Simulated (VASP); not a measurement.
# BeTe (F-43m) in VASP: notebook

BeTe is run at these levels: HSE06; tasks: single point.

Everything below comes from runs of VASP 6.6.1. Logs are shortened: lines on timing, memory, paths and dates and some standing lists are left out, and cuts for length are marked.

## (1) The cell of the first run

It takes space group F-43m (No. 216, cubic). The conventional cell has a = 5.666 Å, b = 5.666 Å, c = 5.666 Å, α = 90.00°, β = 90.00°, γ = 90.00°. Within 3.2 Å of Be (site symmetry -43m) lie 4 Te at 2.45 Å. Within 3.2 Å of Te (site symmetry -43m) lie 4 Be at 2.45 Å.

## (2) Single point, HSE06

Input file POSCAR:

```
BeTe
1.0
    0.0000000000      2.8331291534      2.8331291534
    2.8331291534      0.0000000000      2.8331291534
    2.8331291534      2.8331291534      0.0000000000
Be Te
1 1
Direct
    0.0000000000      0.0000000000      0.0000000000
    0.7500000000      0.7500000000      0.7500000000
```

Input file INCAR.step1:

```
PREC = Accurate
ENCUT = 520
EDIFF = 1E-5
ISMEAR = 0
SIGMA = 0.01
LREAL = F
LASPH = T
NELM = 100
ALGO = Normal
ISIF = 2
LWAVE = T
LCHARG = F
GGA = PE
NBANDS = 11
LUSENCCL = F
```

Input file INCAR.step2:

```
PREC = Accurate
ENCUT = 520
EDIFF = 1E-6
ISMEAR = 0
SIGMA = 0.01
LREAL = F
LASPH = T
NELM = 100
ALGO = Normal
ISIF = 2
LWAVE = F
LCHARG = F
GGA = PE
LHFCALC = T
HFSCREEN = 0.2079
PRECFOCK = Normal
ISTART = 1
NBANDS = 11
LUSENCCL = F
```

Input file KPOINTS:

```
regular mesh
0
Gamma
  4 4 4
```

Potentials or basis: VASP PAW PBE potentials, release 64 (Be, Te).

Run with:

```console
$ cat potpaw_PBE.64/Be/POTCAR potpaw_PBE.64/Te/POTCAR > POTCAR
$ cp INCAR.step1 INCAR
$ mpirun -np 1 vasp_std > vasp.out
$ cp INCAR.step2 INCAR
$ mpirun -np 1 vasp_std > vasp.out
```

OUTCAR:

```text
PREC = Accurate
   ENCUT = 520
   EDIFF = 1E-6
   ISMEAR = 0
   LREAL = F
   LASPH = T
   NELM = 100
   ISIF = 2
   GGA = PE
   LHFCALC = T
   HFSCREEN = 0.2079
   PRECFOCK = Normal
   ISTART = 1

 ion  position               nearest neighbor table
   1  0.000  0.000  0.000-   2 2.45   2 2.45   2 2.45   2 2.45
   2  0.750  0.750  0.750-   1 2.45   1 2.45   1 2.45   1 2.45

  LATTYP: Found a face centered cubic cell.
 ALAT       =     5.6662583068

  Lattice vectors:

 A1 = (   0.0000000000,   2.8331291534,   2.8331291534)
 A2 = (   2.8331291534,   0.0000000000,   2.8331291534)
 A3 = (   2.8331291534,   2.8331291534,   0.0000000000)

Analysis of symmetry for initial positions (statically):
[... 5 lines left out ...]
 face centered cubic supercell.

 Subroutine GETGRP returns: Found 24 space group operations
 (whereof 24 operations were pure point group operations)
 out of a pool of 48 trial point group operations.

The static configuration has the point symmetry T_d .

Analysis of symmetry for dynamics (positions and initial velocities):
[... 5 lines left out ...]
 face centered cubic supercell.

 Subroutine GETGRP returns: Found 24 space group operations
 (whereof 24 operations were pure point group operations)
 out of a pool of 48 trial point group operations.

The dynamic configuration has the point symmetry T_d .

 Subroutine INISYM returns: Found 24 space group operations
 (whereof 24 operations are pure point group operations),
 and found     1 'primitive' translations

----------------------------------------------------------------------------------------

                                     Primitive cell

  volume of cell :      45.4809

  direct lattice vectors                    reciprocal lattice vectors
     0.000000000  2.833129153  2.833129153    -0.176483306  0.176483306  0.176483306
     2.833129153  0.000000000  2.833129153     0.176483306 -0.176483306  0.176483306
     2.833129153  2.833129153  0.000000000     0.176483306  0.176483306 -0.176483306

  length of vectors
     4.006649673  4.006649673  4.006649673     0.305678053  0.305678053  0.305678053

  position of ions in fractional coordinates (direct lattice)
     0.000000000  0.000000000  0.000000000
     0.750000000  0.750000000  0.750000000

  ion indices of the primitive-cell ions
   primitive index   ion index
                 1           1
                 2           2

----------------------------------------------------------------------------------------

 KPOINTS: regular mesh

Automatic generation of k-mesh.
 Grid dimensions read from file:
 generate k-points for:    4    4    4

 Generating k-lattice:

  Cartesian coordinates                     Fractional coordinates (reciprocal lattice)
    -0.044120827  0.044120827  0.044120827     0.250000000  0.000000000  0.000000000
     0.044120827 -0.044120827  0.044120827     0.000000000  0.250000000  0.000000000
     0.044120827  0.044120827 -0.044120827     0.000000000  0.000000000  0.250000000

  Length of vectors
     0.076419513  0.076419513  0.076419513

  Shift w.r.t. Gamma in fractional coordinates (k-lattice)
     0.000000000  0.000000000  0.000000000

 Subroutine IBZKPT returns following result:
 ===========================================

 Found      8 irreducible k-points:

 Following reciprocal coordinates:
            Coordinates               Weight
  0.000000  0.000000  0.000000      1.000000
  0.250000  0.000000  0.000000      8.000000
  0.500000  0.000000  0.000000      4.000000
  0.250000  0.250000  0.000000      6.000000
  0.500000  0.250000  0.000000     24.000000
 -0.250000  0.250000  0.000000     12.000000
  0.500000  0.500000  0.000000      3.000000
 -0.250000  0.500000  0.250000      6.000000
   k-points           NKPTS =      8   k-points in BZ     NKDIM =     64   number of bands    NBANDS=     11
   number of dos      NEDOS =    301   number of ions     NIONS =      2
   total plane-waves  NPLWV =  27000
   dimension x,y,z NGX =    30 NGY =   30 NGZ =   30
   dimension x,y,z NGXF=    60 NGYF=   60 NGZF=   60
   ions per type =               1   1
   NGX,Y,Z   is equivalent  to a cutoff of  12.45, 12.45, 12.45 a.u.
   NGXF,Y,Z  is equivalent  to a cutoff of  24.90, 24.90, 24.90 a.u.
 SYSTEM =  unknown system
   PREC   = accura    normal or accurate (medium, high low for compatibility)
   ISTART =      1    job   : 0-new  1-cont  2-samecut
   ICHARG =      0    charge: 1-file 2-atom 10-const
   ISPIN  =      1    spin polarized calculation?
   LNONCOLLINEAR =      F non collinear calculations
   LSORBIT =      F    spin-orbit coupling
   LASPH  =      T    aspherical Exc in radial PAW
   ENCUT  =  520.0 eV  38.22 Ry    6.18 a.u.   7.45  7.45  7.45*2*pi/ulx,y,z
   NELM   =    100;   NELMIN=  2; NELMDL=  0     # of ELM steps
   EDIFF  = 0.1E-05   stopping-criterion for ELM
   LREAL  =      F    real-space projection
   EDIFFG = 0.1E-04   stopping-criterion for IOM
   NSW    =      0    number of steps for IOM
   IBRION =     -1    ionic relax: 0-MD 1-quasi-New 2-CG
   NFREE  =      0    steps in history (QN), initial steepest desc. (CG)
   ISIF   =      2    stress and relaxation
   ISYM   =      3    0-nonsym 1-usesym 2-fastsym
   POTIM  = 0.5000    time-step for ionic-motion
   TEBEG  =    0.0;   TEEND  =   0.0 temperature during run
   PSTRESS=    0.0 pullay stress
   NELECT =       8.0000    total number of electrons
   NUPDOWN=      -1.0000    fix difference up-down
   EMIN   =  10.00;   EMAX   =-10.00  energy-range for DOS
   EFERMI =   0.00;   METHOD = LEGACY
   ISMEAR =     0;   SIGMA  =   0.01  broadening in eV -4-tet -1-fermi 0-gaus
   EFERMI_NEDOS =   21; number of points for ismear=-14 and -15
   IALGO  =     38    algorithm
   IMIX   =      1    mixing-type and parameters
     AMIX     =   0.40;   BMIX     =  1.00
     AMIX_MAG =   1.60;   BMIX_MAG =  1.00
  volume/ion in A,a.u.               =      22.74       153.46
  Fermi-wavevector in a.u.,A,eV,Ry     =   0.917266  1.733381 11.447619  0.841376
  Thomas-Fermi vector in A             =   2.042215
   LORBIT       =      0    0 simple, 1 ext, 2 COOP (PROOUT), +10 PAW based schemes
   GGA     = PE    functional components
   LHFCALC =     T    Hartree Fock is set to
   PRECFOCK=normal    Normal, Fast or Accurate (Low or Medium for compatibility)
   ENCUT4O =  -1.0   cutoff for four orbital integrals eV
   NKREDX  =     1    reduce k-point grid by
   NKREDY  =     1    reduce k-point grid by
   NKREDZ  =     1    reduce k-point grid by
   AEXX    =    0.2500 exact exchange contribution
   HFSCREEN=    0.2079 screening length (either q_TF or 0.3 A-1)
   HFSCREENC=   0.2079 screening length for correlation (either q_TF or 0.3 A-1)
   ENCUTFOCK=  -1.0 apply spherical cutoff to Coloumb kernel
   IVDW    =     0    specifies the selected vdW correction
   LEPSILON=     F    determine dielectric tensor
   LRPA    =     F    only Hartree local field effects (RPA)
 non-spin polarized calculation
 Gauss-broadening in eV      SIGMA  =   0.01
  energy-cutoff  :      520.00
  volume of cell :       45.48
 maximum number of plane-waves:      1243
 NGX is ok and might be reduce to    30
  NGX = 24; NGY = 24; NGZ = 24

 number of electron       8.0000001 magnetization

 Free energy of the ion-electron system (eV)
  ---------------------------------------------------
  ext. energy  EPLUGINS =         0.00000000
  ---------------------------------------------------
  free energy    TOTEN  =        -8.68309693 eV

  energy without entropy =       -8.68309693  energy(sigma->0) =       -8.68309693

 E-fermi :   4.4755     XC(G=0):  -7.4986

 val. band max:        4.4187268804   @ k =   0.0000   0.0000   0.0000
 cond. band min:       7.1178518744   @ k =   0.5000   0.5000   0.0000
 fundamental gap:      2.6991249940
 Fermi energy:         4.4754850529

 k-point     1 :       0.0000    0.0000    0.0000
  band No.  band energies     occupation
      1      -8.8836      2.00000
      2       4.4187      2.00000
      3       4.4187      2.00000
      4       4.4187      2.00000
      5       8.9005      0.00000
      6       8.9138      0.00000
      7       8.9138      0.00000
      8       8.9138      0.00000
      9      13.7648      0.00000
     10      15.6736      0.00000
     11      15.6736      0.00000

 k-point     2 :       0.2500    0.0000    0.0000
  band No.  band energies     occupation
      1      -8.2794      2.00000
      2       0.8891      2.00000
      3       3.7239      2.00000
      4       3.7239      2.00000
      5       8.4887      0.00000
      6       9.8194      0.00000
      7       9.8194      0.00000
      8      12.4014      0.00000
      9      14.4483      0.00000
     10      14.4483      0.00000
     11      14.4820      0.00000

 k-point     3 :       0.5000    0.0000    0.0000
  band No.  band energies     occupation
      1      -7.4158      2.00000
      2      -1.5463      2.00000
      3       3.2296      2.00000
      4       3.2296      2.00000
      5       8.2181      0.00000
      6       9.9090      0.00000
      7       9.9090      0.00000
      8      13.2729      0.00000
      9      16.4541      0.00000
     10      17.0971      0.00000
     11      17.0971      0.00000

 k-point     4 :       0.2500    0.2500    0.0000
  band No.  band energies     occupation
      1      -8.0731      2.00000
      2       1.3172      2.00000
      3       2.6660      2.00000
      4       2.6660      2.00000
      5       7.8035      0.00000
      6       9.6403      0.00000
      7      11.8776      0.00000
      8      11.8776      0.00000
      9      13.9755      0.00000
     10      16.3276      0.00000
     11      16.7047      0.00000

 k-point     5 :       0.5000    0.2500    0.0000
  band No.  band energies     occupation
      1      -7.1848      2.00000
      2      -0.8028      2.00000
      3       1.2666      2.00000
      4       2.2941      2.00000
      5       8.1568      0.00000
      6      10.8672      0.00000
      7      11.8714      0.00000
      8      12.2932      0.00000
      9      15.9343      0.00000
     10      17.3339      0.00000
     11      17.9559      0.00000

 k-point     6 :      -0.2500    0.2500    0.0000
  band No.  band energies     occupation
      1      -7.4960      2.00000
      2      -0.2594      2.00000
      3       1.0773      2.00000
      4       3.1602      2.00000
      5       8.9919      0.00000
      6      10.9422      0.00000
      7      11.4868      0.00000
      8      12.0131      0.00000
      9      13.7695      0.00000
     10      15.4079      0.00000
     11      17.9448      0.00000

 k-point     7 :       0.5000    0.5000    0.0000
  band No.  band energies     occupation
      1      -6.8752      2.00000
      2      -1.1212      2.00000
      3       1.6177      2.00000
      4       1.6177      2.00000
      5       7.1179      0.00000
      6       7.8384      0.00000
      7      15.3795      0.00000
      8      15.3795      0.00000
      9      17.1746      0.00000
     10      18.5956      0.00000
     11      18.9575      0.00000

 k-point     8 :      -0.2500    0.5000    0.2500
  band No.  band energies     occupation
      1      -6.8401      2.00000
      2      -0.5623      2.00000
      3       0.5221      2.00000
      4       1.0639      2.00000
      5      10.5096      0.00000
      6      10.9018      0.00000
      7      10.9412      0.00000
      8      11.5505      0.00000
      9      16.5241      0.00000
     10      17.3148      0.00000
     11      18.4412      0.00000

------------------------ aborting loop because EDIFF is reached ----------------------------------------

  FORCE on cell =-STRESS in cart. coord.  units (eV):
  Direction    XX          YY          ZZ          XY          YZ          ZX
  --------------------------------------------------------------------------------------
  -------------------------------------------------------------------------------------
  Total       -0.2339030     -0.2339030     -0.2339030     -0.0000000     -0.0000000     -0.0000000
  in kB       -8.2398099     -8.2398099     -8.2398099     -0.0000000     -0.0000000     -0.0000000
  external PRESSURE =      -8.2398099 kB  Pullay stress =       0.0000000 kB

 VOLUME and BASIS-vectors are now :
 -----------------------------------------------------------------------------
  energy-cutoff  :      520.00
  volume of cell :       45.48
      direct lattice vectors                 reciprocal lattice vectors
     0.000000000  2.833129153  2.833129153    -0.176483306  0.176483306  0.176483306
     2.833129153  0.000000000  2.833129153     0.176483306 -0.176483306  0.176483306
     2.833129153  2.833129153  0.000000000     0.176483306  0.176483306 -0.176483306

 POSITION                                       TOTAL-FORCE (eV/Angst)
 -----------------------------------------------------------------------------------
      0.00000      0.00000      0.00000        -0.000000     -0.000000     -0.000000
      4.24969      4.24969      4.24969         0.000000      0.000000      0.000000
 -----------------------------------------------------------------------------------
    total drift:                               -0.000001      0.000000      0.000000

  FREE ENERGIE OF THE ION-ELECTRON SYSTEM (eV)
  ---------------------------------------------------
  free  energy   TOTEN  =        -8.6830969279 eV

  energy  without entropy=       -8.6830969279  energy(sigma->0) =       -8.68309693
```

Wall time 39 s (1 × NVIDIA H100 80GB with 1 thread of AMD EPYC 7R13 (Zen 3), shared host); peak memory 1.2 GiB.

What came out:

```
Free energy            : -8.6831 eV
Pressure               : -0.8 GPa
Band gap on the k mesh : 2.70 eV, indirect (least direct gap 4.48 eV)
```

Caveat: the k points lie up to 0.48 Å⁻¹ apart; the PAW data sets were made with another functional, which shifts forces and pressure a little; spin-orbit coupling is left out, which moves the levels of the heavy elements. A k mesh can miss the band edges.

## (3) Single point, HSE06, non-collinear spin, zero start, spin-orbit coupling

Input file POSCAR:

```
BeTe
1.0
    0.0000000000      2.8314587876      2.8314587876
    2.8314587876      0.0000000000      2.8314587876
    2.8314587876      2.8314587876      0.0000000000
Be Te
1 1
Direct
    0.0000000000      0.0000000000      0.0000000000
    0.7500000000      0.7500000000      0.7500000000
```

Input file INCAR.step1:

```
SYSTEM = BeTe
PREC = Accurate
ENCUT = 520
EDIFF = 1E-5
ISMEAR = 0
SIGMA = 0.01
LREAL = .FALSE.
LASPH = .TRUE.
NELM = 150
ALGO = Normal
ISIF = 2
LWAVE = .TRUE.
LCHARG = .FALSE.
MAGMOM = 0 0 0 0 0 0
LORBIT = 11
LSORBIT = .TRUE.
GGA_COMPAT = .FALSE.
LORBMOM = .TRUE.
NBANDS = 20
GGA = PE
LUSENCCL = .FALSE.
```

Input file INCAR.step2:

```
SYSTEM = BeTe
PREC = Accurate
ENCUT = 520
EDIFF = 1E-6
ISMEAR = 0
SIGMA = 0.01
LREAL = .FALSE.
LASPH = .TRUE.
NELM = 150
ALGO = Normal
ISIF = 2
LWAVE = .FALSE.
LCHARG = .FALSE.
MAGMOM = 0 0 0 0 0 0
LORBIT = 11
LSORBIT = .TRUE.
GGA_COMPAT = .FALSE.
LORBMOM = .TRUE.
GGA = PE
LHFCALC = .TRUE.
HFSCREEN = 0.2079
PRECFOCK = Normal
NBANDS = 20
ISTART = 1
LUSENCCL = .FALSE.
```

Input file KPOINTS:

```
Automatic mesh
0
G
  4 4 4
  0 0 0
```

Potentials or basis: VASP PAW PBE potentials, release 64 (Be, Te).

Run with:

```console
$ cat potpaw_PBE.64/Be/POTCAR potpaw_PBE.64/Te/POTCAR > POTCAR
$ cp INCAR.step1 INCAR
$ mpirun -np 1 vasp_ncl > vasp.out
$ cp INCAR.step2 INCAR
$ mpirun -np 1 vasp_ncl > vasp.out
```

Run time: 2.5 min. Hardware: 1 × NVIDIA H100 80GB with 1 thread of AMD EPYC 7R13 (Zen 3), shared host; peak memory 1.3 GiB.

Results (log left out):

```
Free energy                                           : -8.7647 eV
Pressure                                              : -0.7 GPa
Net moment                                            : 0.00 μB per cell
Valence electrons inside the program's atomic spheres : Be 0.91; Te 3.63
```

Moments on the atoms (μB; x, y, z):
```
Be  0.00 0.00 0.00
Te  0.00 0.00 0.00
```

Caveat: the k points lie up to 0.48 Å⁻¹ apart; the PAW data sets were made with another functional, which shifts forces and pressure a little.
